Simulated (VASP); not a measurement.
What does VASP with LDA (Ceperley-Alder, Perdew-Zunger), VASP's LDA PAW potentials (set 64) give for CeO2 (fluorite)?

The space group is Fm-3m (225) and the cell comes out as a = 5.362 Å, b = 5.362 Å, c = 5.362 Å, α = 90.00°, β = 90.00°, γ = 90.00°. The volume per atom comes out as 12.85 Å^3/atom and the band gap (over mesh and band path) comes out as 1.93 eV. The smallest direct gap (over mesh and band path) is 2.03 eV. The band-edge character is indirect, K-Γ at 0.29 to L. The density is 7.42 g/cm³. The optical Γ-point spectrum, without LO–TO splitting, is 295 (×3), 444 (×3) cm⁻¹.
Measured: a 5.391 Å at 0 K (computed value off by -0.5 %), as given by Stimac et al., (2024), arXiv:2411.06536 [extrapolated to 0 K].

The compound is CeO2 in the fluorite structure. It was relaxed first. Symmetry was kept, so distortions that lower it aren't found. The run is not spin-polarised, so no magnetic state was tried.
